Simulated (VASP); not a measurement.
# SbAs in VASP: reference runs

Reference runs on SbAs: the cell as given.

Everything below comes from runs of VASP 6.6.1. Logs are shortened: lines on timing, memory, paths and dates and some standing lists are left out, and cuts for length are marked.

### 1 The cell of the first run

The cell holds a slab with vacuum, 8 atoms: a = 4.025 Å, b = 4.295 Å, c = 23.795 Å, α = 90.00°, β = 90.00°, γ = 90.00°.

### 2 Single point, PBE (the (0 1 2) slab of SbAs, cut from the database cell, not relaxed)

The input, INCAR:

```
SYSTEM = SbAs
ALGO = Normal ; DIPOL = 0.5 0.5 0.500
EDIFF = 1E-7 ; ENCUT = 520
GGA = PE ; IDIPOL = 3
ISIF = 2 ; ISMEAR = -1
LASPH = .True. ; LCHARG = .False.
LDIPOL = .True. ; LREAL = .False.
LWAVE = .False. ; NBANDS = 30
NELM = 100 ; PREC = Accurate
SIGMA = 0.05
```

The input, KPOINTS:

```
k-points
0
Gamma
  7 6 1
  0 0 0
```

The input, POSCAR:

```
SbAs
1.0
    4.0254977210      0.0000000000      0.0000000000
    0.0000000000      4.2954012614      0.0000000000
    0.0000000000      0.0000000000     23.7953909647
Sb As
4 4
Direct
    0.0000000000      0.0608613182      0.3151870886
    0.5000000000      0.6217226364      0.4383956962
    0.0000000000      0.1825839546      0.5616043038
    0.5000000000      0.7434452728      0.6848129114
    0.5000000000      0.5608613182      0.3151870886
    0.0000000000      0.1217226364      0.4383956962
    0.5000000000      0.6825839546      0.5616043038
    0.0000000000      0.2434452728      0.6848129114
```

Potentials or basis: VASP PAW PBE potentials, release 64 (Sb, As).

The run is started by

```sh
> cat potpaw_PBE.64/Sb/POTCAR potpaw_PBE.64/As/POTCAR > POTCAR
> mpirun -np 1 vasp_std > vasp.out
```

OUTCAR:

```text
SYSTEM = SbAs
   EDIFF = 1E-7
   ENCUT = 520
   GGA = PE
   ISIF = 2
   ISMEAR = -1
   LASPH = .True.
   LREAL = .False.
   NELM = 100
   PREC = Accurate

 ion  position               nearest neighbor table
   1  0.000  0.061  0.315-   6 2.94   5 2.94   5 2.94   5 2.94   5 2.94
   2  0.500  0.622  0.438-   5 2.94   7 2.94   6 2.94   6 2.94   6 2.94   6 2.94
   3  0.000  0.183  0.562-   8 2.94   6 2.94   7 2.94   7 2.94   7 2.94   7 2.94
   4  0.500  0.743  0.685-   7 2.94   8 2.94   8 2.94   8 2.94   8 2.94
   5  0.500  0.561  0.315-   2 2.94   1 2.94   1 2.94   1 2.94   1 2.94
   6  0.000  0.122  0.438-   1 2.94   3 2.94   2 2.94   2 2.94   2 2.94   2 2.94
   7  0.500  0.683  0.562-   4 2.94   2 2.94   3 2.94   3 2.94   3 2.94   3 2.94
   8  0.000  0.243  0.685-   3 2.94   4 2.94   4 2.94   4 2.94   4 2.94

  LATTYP: Found a simple orthorhombic cell.
 ALAT       =     4.0254977210
 B/A-ratio  =     1.0670484892
 C/A-ratio  =     5.9111674168

  Lattice vectors:

 A1 = (   4.0254977210,   0.0000000000,   0.0000000000)
 A2 = (   0.0000000000,   4.2954012614,   0.0000000000)
 A3 = (   0.0000000000,   0.0000000000,  23.7953909647)

Analysis of symmetry for initial positions (statically):
=====================================================================
 Subroutine PRICEL returns:
 Original cell was already a primitive cell.

 Routine SETGRP: Setting up the symmetry group for a
 simple orthorhombic supercell.

 Subroutine GETGRP returns: Found  4 space group operations
 (whereof  2 operations were pure point group operations)
 out of a pool of  8 trial point group operations.

The static configuration has the point symmetry C_1h.
 The point group associated with its full space group is C_2h.

Analysis of symmetry for dynamics (positions and initial velocities):
=====================================================================
 Subroutine PRICEL returns:
 Original cell was already a primitive cell.

 Routine SETGRP: Setting up the symmetry group for a
 simple orthorhombic supercell.

 Subroutine GETGRP returns: Found  4 space group operations
 (whereof  2 operations were pure point group operations)
 out of a pool of  8 trial point group operations.

The dynamic configuration has the point symmetry C_1h.
 The point group associated with its full space group is C_2h.

 Subroutine INISYM returns: Found  4 space group operations
 (whereof  2 operations are pure point group operations),
 and found     1 'primitive' translations

----------------------------------------------------------------------------------------

                                     Primitive cell

  volume of cell :     411.4492

  direct lattice vectors                    reciprocal lattice vectors
     4.025497721  0.000000000  0.000000000     0.248416486  0.000000000  0.000000000
     0.000000000  4.295401261  0.000000000     0.000000000  0.232807121  0.000000000
     0.000000000  0.000000000 23.795390965     0.000000000  0.000000000  0.042024945

  length of vectors
     4.025497721  4.295401261 23.795390965     0.248416486  0.232807121  0.042024945

  position of ions in fractional coordinates (direct lattice)
     0.000000000  0.060861318  0.315187089
     0.500000000  0.621722636  0.438395696
     0.000000000  0.182583955  0.561604304
     0.500000000  0.743445273  0.684812911
     0.500000000  0.560861318  0.315187089
     0.000000000  0.121722636  0.438395696
     0.500000000  0.682583955  0.561604304
     0.000000000  0.243445273  0.684812911

  ion indices of the primitive-cell ions
   primitive index   ion index
                 1           1
                 2           2
                 3           3
                 4           4
                 5           5
                 6           6
                 7           7
                 8           8

----------------------------------------------------------------------------------------

 KPOINTS: k-points

Automatic generation of k-mesh.
 Grid dimensions read from file:
 generate k-points for:    7    6    1

 Generating k-lattice:

  Cartesian coordinates                     Fractional coordinates (reciprocal lattice)
     0.035488069  0.000000000  0.000000000     0.142857143  0.000000000  0.000000000
     0.000000000  0.038801187  0.000000000     0.000000000  0.166666667  0.000000000
     0.000000000  0.000000000  0.042024945     0.000000000  0.000000000  1.000000000

  Length of vectors
     0.035488069  0.038801187  0.042024945

  Shift w.r.t. Gamma in fractional coordinates (k-lattice)
     0.000000000  0.000000000  0.000000000

 Subroutine IBZKPT returns following result:
 ===========================================

 Found     16 irreducible k-points:

 Following reciprocal coordinates:
            Coordinates               Weight
  0.000000  0.000000  0.000000      1.000000
  0.142857  0.000000  0.000000      2.000000
  0.285714  0.000000  0.000000      2.000000
  0.428571  0.000000  0.000000      2.000000
  0.000000  0.166667  0.000000      2.000000
  0.142857  0.166667  0.000000      4.000000
[... 8 lines left out ...]
  0.285714  0.500000  0.000000      2.000000
  0.428571  0.500000  0.000000      2.000000
   k-points           NKPTS =     16   k-points in BZ     NKDIM =     16   number of bands    NBANDS=     30
   number of dos      NEDOS =    301   number of ions     NIONS =      8
   total plane-waves  NPLWV = 172800
   dimension x,y,z NGX =    30 NGY =   32 NGZ =  180
   dimension x,y,z NGXF=    60 NGYF=   64 NGZF=  360
   ions per type =               4   4
   NGX,Y,Z   is equivalent  to a cutoff of  12.39, 12.39, 12.58 a.u.
   NGXF,Y,Z  is equivalent  to a cutoff of  24.78, 24.77, 25.15 a.u.
 SYSTEM =  SbAs
   PREC   = accura    normal or accurate (medium, high low for compatibility)
   ISTART =      0    job   : 0-new  1-cont  2-samecut
   ICHARG =      2    charge: 1-file 2-atom 10-const
   ISPIN  =      1    spin polarized calculation?
   LNONCOLLINEAR =      F non collinear calculations
   LSORBIT =      F    spin-orbit coupling
   LASPH  =      T    aspherical Exc in radial PAW
   ENCUT  =  520.0 eV  38.22 Ry    6.18 a.u.   7.48  7.99 44.24*2*pi/ulx,y,z
   NELM   =    100;   NELMIN=  2; NELMDL= -5     # of ELM steps
   EDIFF  = 0.1E-06   stopping-criterion for ELM
   LREAL  =      F    real-space projection
   EDIFFG = 0.1E-05   stopping-criterion for IOM
   NSW    =      0    number of steps for IOM
   IBRION =     -1    ionic relax: 0-MD 1-quasi-New 2-CG
   NFREE  =      0    steps in history (QN), initial steepest desc. (CG)
   ISIF   =      2    stress and relaxation
   ISYM   =      2    0-nonsym 1-usesym 2-fastsym
   POTIM  = 0.5000    time-step for ionic-motion
   TEBEG  =    0.0;   TEEND  =   0.0 temperature during run
   PSTRESS=    0.0 pullay stress
   NELECT =      40.0000    total number of electrons
   NUPDOWN=      -1.0000    fix difference up-down
   EMIN   =  10.00;   EMAX   =-10.00  energy-range for DOS
   EFERMI =   0.00;   METHOD = LEGACY
   ISMEAR =    -1;   SIGMA  =   0.05  broadening in eV -4-tet -1-fermi 0-gaus
   EFERMI_NEDOS =   21; number of points for ismear=-14 and -15
   IALGO  =     38    algorithm
   IMIX   =      4    mixing-type and parameters
     AMIX     =   0.40;   BMIX     =  1.00
     AMIX_MAG =   1.60;   BMIX_MAG =  1.00
  volume/ion in A,a.u.               =      51.43       347.07
  Fermi-wavevector in a.u.,A,eV,Ry     =   0.752759  1.422509  7.709694  0.566646
  Thomas-Fermi vector in A             =   1.850044
   LORBIT       =      0    0 simple, 1 ext, 2 COOP (PROOUT), +10 PAW based schemes
   GGA     = PE    functional components
   LHFCALC =     F    Hartree Fock is set to
   AEXX    =    0.0000 exact exchange contribution
   IVDW    =     0    specifies the selected vdW correction
   LEPSILON=     F    determine dielectric tensor
   LRPA    =     F    only Hartree local field effects (RPA)
 non-spin polarized calculation
  energy-cutoff  :      520.00
  volume of cell :      411.45
 maximum number of plane-waves:     11160
 NGX is ok and might be reduce to    30
   NGX = 15   NGY = 15   NGZ = 89

 number of electron      40.0000001 magnetization

 dipolmoment           0.000000      0.000000     -0.000000 electrons x Angstroem

 Free energy of the ion-electron system (eV)
  ---------------------------------------------------
  ext. energy  EPLUGINS =         0.00000000
  ---------------------------------------------------
  free energy    TOTEN  =       -33.99505452 eV

  energy without entropy =      -33.94728258  energy(sigma->0) =      -33.97116855

 E-fermi :   0.8710     XC(G=0):  -5.4647

 val. band max:        0.8566997107   @ k =   0.4286   0.0000   0.0000
 cond. band min:       0.9170018489   @ k =   0.2857   0.1667   0.0000
 fundamental gap:      0.0603021383
 Fermi energy:         0.8709571557

 k-point     1 :       0.0000    0.0000    0.0000
  band No.  band energies     occupation
      1     -12.2796      2.00000
      2     -11.6950      2.00000
      3     -10.9127      2.00000
      4     -10.2473      2.00000
      5      -6.7691      2.00000
      6      -6.2488      2.00000
[... 22 lines left out ...]
     29       5.0188      0.00000
     30       5.0576      0.00000

 k-point     2 :       0.1429    0.0000    0.0000
  band No.  band energies     occupation
      1     -12.1148      2.00000
      2     -11.5318      2.00000
      3     -10.7545      2.00000
      4     -10.1047      2.00000
      5      -7.2060      2.00000
      6      -6.6969      2.00000
[... 454 lines left out ...]
 k-point    16 :       0.4286    0.5000    0.0000
  band No.  band energies     occupation
      1      -9.9156      2.00000
      2      -9.8992      2.00000
      3      -9.4287      2.00000
      4      -9.4059      2.00000
      5      -7.9225      2.00000
      6      -7.8057      2.00000
[... 22 lines left out ...]
     29       6.3235      0.00000
     30       6.3559      0.00000

------------------------ aborting loop because EDIFF is reached ----------------------------------------

 vacuum level on the upper side and lower side of the slab       (xc-potential included)        -0.099        -0.099

  FORCE on cell =-STRESS in cart. coord.  units (eV):
  Direction    XX          YY          ZZ          XY          YZ          ZX
  --------------------------------------------------------------------------------------
  -------------------------------------------------------------------------------------
  Total       -1.5834867     -5.3678150     -4.2705626      0.0000000     -2.1842862      0.0000000
  in kB       -6.1660755    -20.9021978    -16.6295118      0.0000000     -8.5055803      0.0000000
  external PRESSURE =     -14.5659284 kB  Pullay stress =       0.0000000 kB

 VOLUME and BASIS-vectors are now :
 -----------------------------------------------------------------------------
  energy-cutoff  :      520.00
  volume of cell :      411.45
      direct lattice vectors                 reciprocal lattice vectors
     4.025497721  0.000000000  0.000000000     0.248416486  0.000000000  0.000000000
     0.000000000  4.295401261  0.000000000     0.000000000  0.232807121  0.000000000
     0.000000000  0.000000000 23.795390965     0.000000000  0.000000000  0.042024945

 POSITION                                       TOTAL-FORCE (eV/Angst)
 -----------------------------------------------------------------------------------
      0.00000      0.26142      7.50000         0.000000      0.090749      0.402271
      2.01275      2.67055     10.43180         0.000000     -0.032058     -0.501981
      0.00000      0.78427     13.36359         0.000000      0.032058      0.501981
      2.01275      3.19340     16.29539         0.000000     -0.090749     -0.402271
      2.01275      2.40912      7.50000         0.000000      0.184618      0.400522
      0.00000      0.52285     10.43180         0.000000     -0.049054     -0.454704
      2.01275      2.93197     13.36359         0.000000      0.049054      0.454704
      0.00000      1.04570     16.29539         0.000000     -0.184618     -0.400522
 -----------------------------------------------------------------------------------
    total drift:                                0.000000     -0.000009     -0.000006

  FREE ENERGIE OF THE ION-ELECTRON SYSTEM (eV)
  ---------------------------------------------------
  free  energy   TOTEN  =       -33.9950545222 eV

  energy  without entropy=      -33.9472825796  energy(sigma->0) =      -33.97116855

 vacuum level on the upper side and lower side of the slab         5.234         5.234
```

It took 7.5 min on 1 thread of Intel Xeon Platinum 8259CL at 2.50GHz (Skylake/Cascade Lake), shared host; peak memory 0.52 GiB.

Results:

* Free energy: -33.9951 eV
* Largest force: 0.503 eV/Å
* Band gap on the k mesh: none (metal or under the smearing width)

Forces in eV/Å, atoms in the order of the input:
```
Sb   0.000  0.091  0.402
Sb   0.000 -0.032 -0.502
Sb   0.000  0.032  0.502
Sb   0.000 -0.091 -0.402
As   0.000  0.185  0.401
As   0.000 -0.049 -0.455
As   0.000  0.049  0.455
As   0.000 -0.185 -0.401
```

Levels at points of the mesh, in eV from the Fermi level:
```csv
k point,band 18,band 19,band 20,band 21,band 22,band 23
"(0.00, 0.00, 0.00)",-1.45,-1.06,-0.71,1.09,1.54,2.74
"(0.00, 0.50, 0.00)",-0.40,-0.07,0.13,0.30,0.54,0.62
```
